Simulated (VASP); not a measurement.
# Os4C in VASP: single point with PBEsol

Aim: the single point of Os4C with PBEsol.

All numbers are computed with VASP 6.6.1; they aren't measurements. Logs are shortened: lines on timing, memory, paths and dates and some standing lists are left out, and cuts for length are marked.

### 1 The cell of the first run

The cell holds a slab with vacuum, 5 atoms: a = 2.701 Å, b = 2.701 Å, c = 25.617 Å, α = 90.00°, β = 90.00°, γ = 120.00°.

### 2 Single point, PBEsol

Input file INCAR:

```
  ALGO = Normal
  DIPOL = 0.5 0.5 0.498
  EDIFF = 1E-6
  ENCUT = 520
  GGA = PS
  GGA_COMPAT = F
  IDIPOL = 3
  ISIF = 2
  ISMEAR = 0
  LASPH = T
  LCHARG = T
  LDIPOL = T
  LELF = T
  LREAL = F
  LVACPOTAV = T
  LVHAR = T
  LWAVE = F
  NBANDS = 42
  NELM = 120
  NELMDL = -8
  PREC = Accurate
  SIGMA = 0.1
```

Input file KPOINTS:

```
k-points
0
Gamma
  12 12 1
```

Input file POSCAR:

```
Os4C
1.0
    2.7013757170      0.0000000000      0.0000000000
   -1.3506878585      2.3394599961      0.0000000000
    0.0000000000      0.0000000000     25.6169921102
Os C
4 1
Direct
    0.6666666667      0.3333333333      0.3318110090
    0.3333333333      0.6666666667      0.4179126102
    0.0000000000      0.0000000000      0.5048642366
    0.6666666667      0.3333333333      0.5874816957
    0.6666666667      0.6666666667      0.6497156337
```

Potentials or basis: VASP PAW PBE potentials, release 64 (Os_sv_GW, C).

The run is started by

```console
> cat potpaw_PBE.64/Os_sv_GW/POTCAR potpaw_PBE.64/C/POTCAR > POTCAR
> mpirun -np 1 vasp_std > vasp.out
```

OUTCAR:

```text
EDIFF = 1E-6
   ENCUT = 520
   GGA = PS
   ISIF = 2
   ISMEAR = 0
   LASPH = T
   LREAL = F
   NELM = 120
   NELMDL = -8
   PREC = Accurate

 ion  position               nearest neighbor table
   1  0.667  0.333  0.332-   2 2.70   2 2.70   2 2.70
   2  0.333  0.667  0.418-   1 2.70   1 2.70   1 2.70   3 2.72   3 2.72   3 2.72
   3  0.000  0.000  0.505-   4 2.63   4 2.63   4 2.63   2 2.72   2 2.72   2 2.72
   4  0.667  0.333  0.587-   5 1.83   5 2.41   3 2.63   3 2.63   3 2.63
   5  0.667  0.667  0.650-   4 1.83   4 2.41

  LATTYP: Found a hexagonal cell.
 ALAT       =     2.7013757170
 C/A-ratio  =     9.4829430608

  Lattice vectors:

 A1 = (   2.7013757170,   0.0000000000,   0.0000000000)
 A2 = (  -1.3506878585,   2.3394599961,   0.0000000000)
 A3 = (   0.0000000000,   0.0000000000,  25.6169921102)

Analysis of symmetry for initial positions (statically):
=====================================================================
 Subroutine PRICEL returns:
 Original cell was already a primitive cell.

 Routine SETGRP: Setting up the symmetry group for a
 hexagonal supercell.

 Subroutine GETGRP returns: Found  1 space group operations
 (whereof  1 operations were pure point group operations)
 out of a pool of 24 trial point group operations.

The static configuration has the point symmetry C_1 .

Analysis of symmetry for dynamics (positions and initial velocities):
=====================================================================
 Subroutine PRICEL returns:
 Original cell was already a primitive cell.

 Routine SETGRP: Setting up the symmetry group for a
 hexagonal supercell.

 Subroutine GETGRP returns: Found  1 space group operations
 (whereof  1 operations were pure point group operations)
 out of a pool of 24 trial point group operations.

The dynamic configuration has the point symmetry C_1 .

 Subroutine INISYM returns: Found  1 space group operations
 (whereof  1 operations are pure point group operations),
 and found     1 'primitive' translations

----------------------------------------------------------------------------------------

                                     Primitive cell

  volume of cell :     161.8933

  direct lattice vectors                    reciprocal lattice vectors
     2.701375717  0.000000000  0.000000000     0.370181754  0.213724535  0.000000000
    -1.350687858  2.339459996  0.000000000     0.000000000  0.427449070  0.000000000
     0.000000000  0.000000000 25.616992110     0.000000000  0.000000000  0.039036589

  length of vectors
     2.701375717  2.701375717 25.616992110     0.427449070  0.427449070  0.039036589

  position of ions in fractional coordinates (direct lattice)
     0.666666667  0.333333333  0.331811009
     0.333333333  0.666666667  0.417912610
     0.000000000  0.000000000  0.504864237
     0.666666667  0.333333333  0.587481696
     0.666666667  0.666666667  0.649715634

  ion indices of the primitive-cell ions
   primitive index   ion index
                 1           1
                 2           2
                 3           3
                 4           4
                 5           5

----------------------------------------------------------------------------------------

 KPOINTS: k-points

Automatic generation of k-mesh.
 Grid dimensions read from file:
 generate k-points for:   12   12    1

 Generating k-lattice:

  Cartesian coordinates                     Fractional coordinates (reciprocal lattice)
     0.030848479  0.017810378  0.000000000     0.083333333  0.000000000  0.000000000
     0.000000000  0.035620756  0.000000000     0.000000000  0.083333333  0.000000000
     0.000000000  0.000000000  0.039036589     0.000000000  0.000000000  1.000000000

  Length of vectors
     0.035620756  0.035620756  0.039036589

  Shift w.r.t. Gamma in fractional coordinates (k-lattice)
     0.000000000  0.000000000  0.000000000

 Subroutine IBZKPT returns following result:
 ===========================================

 Found     74 irreducible k-points:

 Following reciprocal coordinates:
            Coordinates               Weight
  0.000000  0.000000  0.000000      1.000000
  0.083333  0.000000  0.000000      2.000000
  0.000000  0.083333  0.000000      2.000000
 -0.083333  0.083333  0.000000      2.000000
  0.166667 -0.000000  0.000000      2.000000
  0.000000  0.166667  0.000000      2.000000
[... 16 lines left out ...]
  0.166667  0.083333  0.000000      2.000000
 -0.083333  0.250000  0.000000      2.000000
 [... further k-points ...]
   k-points           NKPTS =     74   k-points in BZ     NKDIM =     74   number of bands    NBANDS=     42
   number of dos      NEDOS =    301   number of ions     NIONS =      5
   total plane-waves  NPLWV =  76800
   dimension x,y,z NGX =    20 NGY =   20 NGZ =  192
   dimension x,y,z NGXF=    40 NGYF=   40 NGZF=  384
   ions per type =               4   1
   NGX,Y,Z   is equivalent  to a cutoff of  12.31, 12.31, 12.46 a.u.
   NGXF,Y,Z  is equivalent  to a cutoff of  24.62, 24.62, 24.92 a.u.
 SYSTEM =  unknown system
   PREC   = accura    normal or accurate (medium, high low for compatibility)
   ISTART =      0    job   : 0-new  1-cont  2-samecut
   ICHARG =      2    charge: 1-file 2-atom 10-const
   ISPIN  =      1    spin polarized calculation?
   LNONCOLLINEAR =      F non collinear calculations
   LSORBIT =      F    spin-orbit coupling
   LASPH  =      T    aspherical Exc in radial PAW
   ENCUT  =  520.0 eV  38.22 Ry    6.18 a.u.   5.02  5.02 47.63*2*pi/ulx,y,z
   NELM   =    120;   NELMIN=  2; NELMDL= -8     # of ELM steps
   EDIFF  = 0.1E-05   stopping-criterion for ELM
   LREAL  =      F    real-space projection
   EDIFFG = 0.1E-04   stopping-criterion for IOM
   NSW    =      0    number of steps for IOM
   IBRION =     -1    ionic relax: 0-MD 1-quasi-New 2-CG
   NFREE  =      0    steps in history (QN), initial steepest desc. (CG)
   ISIF   =      2    stress and relaxation
   ISYM   =      2    0-nonsym 1-usesym 2-fastsym
   POTIM  = 0.5000    time-step for ionic-motion
   TEBEG  =    0.0;   TEEND  =   0.0 temperature during run
   PSTRESS=    0.0 pullay stress
   NELECT =      68.0000    total number of electrons
   NUPDOWN=      -1.0000    fix difference up-down
   EMIN   =  10.00;   EMAX   =-10.00  energy-range for DOS
   EFERMI =   0.00;   METHOD = LEGACY
   ISMEAR =     0;   SIGMA  =   0.10  broadening in eV -4-tet -1-fermi 0-gaus
   EFERMI_NEDOS =   21; number of points for ismear=-14 and -15
   IALGO  =     38    algorithm
   IMIX   =      4    mixing-type and parameters
     AMIX     =   0.40;   BMIX     =  1.00
     AMIX_MAG =   1.60;   BMIX_MAG =  1.00
  volume/ion in A,a.u.               =      32.38       218.50
  Fermi-wavevector in a.u.,A,eV,Ry     =   1.226031  2.316863 20.451634  1.503153
  Thomas-Fermi vector in A             =   2.361047
   LORBIT       =      0    0 simple, 1 ext, 2 COOP (PROOUT), +10 PAW based schemes
   GGA     = PS    functional components
   LHFCALC =     F    Hartree Fock is set to
   AEXX    =    0.0000 exact exchange contribution
   IVDW    =     0    specifies the selected vdW correction
   LEPSILON=     F    determine dielectric tensor
   LRPA    =     F    only Hartree local field effects (RPA)
 non-spin polarized calculation
 Gauss-broadening in eV      SIGMA  =   0.10
  energy-cutoff  :      520.00
  volume of cell :      161.89
 maximum number of plane-waves:      4405
   NGX =  9   NGY =  9   NGZ = 95

 dipolmoment           0.000000      0.000000     -0.004406 electrons x Angstroem

 number of electron      67.9999996 magnetization

 dipolmoment           0.000000      0.000000      0.051686 electrons x Angstroem

 Free energy of the ion-electron system (eV)
  ---------------------------------------------------
  ext. energy  EPLUGINS =         0.00000000
  ---------------------------------------------------
  free energy    TOTEN  =       -57.04111937 eV

  energy without entropy =      -57.02099274  energy(sigma->0) =      -57.03105605

 E-fermi :   1.2323     XC(G=0):  -6.3551

 val. band max:        1.2313404408   @ k =   0.0000   0.0000   0.0000
 cond. band min:       1.2366439623   @ k =  -0.0833   0.3333   0.0000
 fundamental gap:      0.0053035215
 Fermi energy:         1.2322777439

 k-point     1 :       0.0000    0.0000    0.0000
  band No.  band energies     occupation
      1     -85.5453      2.00000
      2     -85.4478      2.00000
      3     -85.2489      2.00000
      4     -85.0522      2.00000
      5     -45.3605      2.00000
      6     -45.0378      2.00000
[... 34 lines left out ...]
     41       3.1362      0.00000
     42       3.1543      0.00000

 k-point     2 :       0.0833    0.0000    0.0000
  band No.  band energies     occupation
      1     -85.5406      2.00000
      2     -85.4433      2.00000
      3     -85.2450      2.00000
      4     -85.0481      2.00000
      5     -45.3435      2.00000
      6     -45.0304      2.00000
[... 34 lines left out ...]
     41       3.1792      0.00000
     42       3.9026      0.00000

 k-point     3 :       0.0000    0.0833    0.0000
  band No.  band energies     occupation
      1     -85.5406      2.00000
      2     -85.4433      2.00000
      3     -85.2450      2.00000
      4     -85.0481      2.00000
      5     -45.3446      2.00000
      6     -45.0307      2.00000
[... 34 lines left out ...]
     41       3.1616      0.00000
     42       4.0168      0.00000

 k-point     4 :      -0.0833    0.0833    0.0000
  band No.  band energies     occupation
      1     -85.5406      2.00000
      2     -85.4433      2.00000
      3     -85.2450      2.00000
      4     -85.0481      2.00000
      5     -45.3436      2.00000
      6     -45.0315      2.00000
[... 844 lines left out ...]
     41       3.5109      0.00000
     42       4.5823      0.00000

 k-point    23 :       0.1667    0.0833    0.0000
  band No.  band energies     occupation
      1     -85.5158      2.00000
      2     -85.4192      2.00000
      3     -85.2240      2.00000
      4     -85.0259      2.00000
      5     -45.2649      2.00000
      6     -45.0088      2.00000
[... 34 lines left out ...]
     41       3.7494      0.00000
     42       4.4829      0.00000

 k-point    24 :      -0.0833    0.2500    0.0000
  band No.  band energies     occupation
      1     -85.5155      2.00000
      2     -85.4192      2.00000
      3     -85.2240      2.00000
      4     -85.0259      2.00000
      5     -45.2829      2.00000
      6     -45.0213      2.00000
[... 34 lines left out ...]
     41       3.9405      0.00000
     42       4.7027      0.00000

 [... further k-points ...]

------------------------ aborting loop because EDIFF is reached ----------------------------------------

  FORCE on cell =-STRESS in cart. coord.  units (eV):
  Direction    XX          YY          ZZ          XY          YZ          ZX
  --------------------------------------------------------------------------------------
  -------------------------------------------------------------------------------------
  Total        0.2747607     -0.7539651      0.2232191     -0.3627892      1.3573908     -1.1403006
  in kB        2.7191705     -7.4616193      2.2090887     -3.5903451     13.4334241    -11.2849899
  external PRESSURE =      -0.8444533 kB  Pullay stress =       0.0000000 kB

 VOLUME and BASIS-vectors are now :
 -----------------------------------------------------------------------------
  energy-cutoff  :      520.00
  volume of cell :      161.89
      direct lattice vectors                 reciprocal lattice vectors
     2.701375717  0.000000000  0.000000000     0.370181754  0.213724535  0.000000000
    -1.350687858  2.339459996  0.000000000     0.000000000  0.427449070  0.000000000
     0.000000000  0.000000000 25.616992110     0.000000000  0.000000000  0.039036589

 POSITION                                       TOTAL-FORCE (eV/Angst)
 -----------------------------------------------------------------------------------
      1.35069      0.77982      8.50000        -0.037192      0.009147      1.149298
     -0.00000      1.55964     10.70566        -0.048538      0.102969     -0.944320
      0.00000      0.00000     12.93310         0.496548     -0.394845     -2.109976
      1.35069      0.77982     15.04951        -0.069159     -0.363659      1.850438
      0.90046      1.55964     16.64376        -0.341660      0.646389      0.054561
 -----------------------------------------------------------------------------------
    total drift:                                0.000008     -0.000016      0.000527

  FREE ENERGIE OF THE ION-ELECTRON SYSTEM (eV)
  ---------------------------------------------------
  free  energy   TOTEN  =       -57.0411193739 eV

  energy  without entropy=      -57.0209927351  energy(sigma->0) =      -57.03105605

 vacuum level on the upper side and lower side of the slab         8.165         6.686
```

Wall time 25 min (1 thread of Intel Xeon Platinum 8375C at 2.90GHz (Ice Lake), shared host); peak memory 0.54 GiB.

Results:

* Free energy: -57.0411 eV
* Largest force: 2.203 eV/Å
* Band gap on the k mesh: zero (bands 34 and 35 overlap by 2.94 eV)

Forces in eV/Å, atoms in the order of the input:
```
Os  -0.037  0.009  1.149
Os  -0.049  0.103 -0.944
Os   0.497 -0.395 -2.110
Os  -0.069 -0.364  1.850
C   -0.342  0.646  0.055
```

Levels at points of the mesh, in eV from the Fermi level:
```csv
k point,band 31,band 32,band 33,band 34,band 35,band 36,band 37,band 38
"(0.00, 0.00, 0.00)",-2.24,-2.23,-1.67,-0.53,-0.29,-0.06,0.00,0.18
"(0.50, 0.00, 0.00)",-0.34,0.48,1.26,1.77,2.16,2.31,2.45,2.52
"(0.00, 0.50, 0.00)",-0.28,0.33,0.75,1.61,2.17,2.51,2.61,2.82
"(0.50, 0.50, 0.00)",-0.55,0.02,0.84,1.54,2.24,2.30,2.52,2.78
```

Caveat: the PAW data sets were made with another functional, which shifts forces and pressure a little; spin-orbit coupling is left out, which moves the levels of the heavy elements.
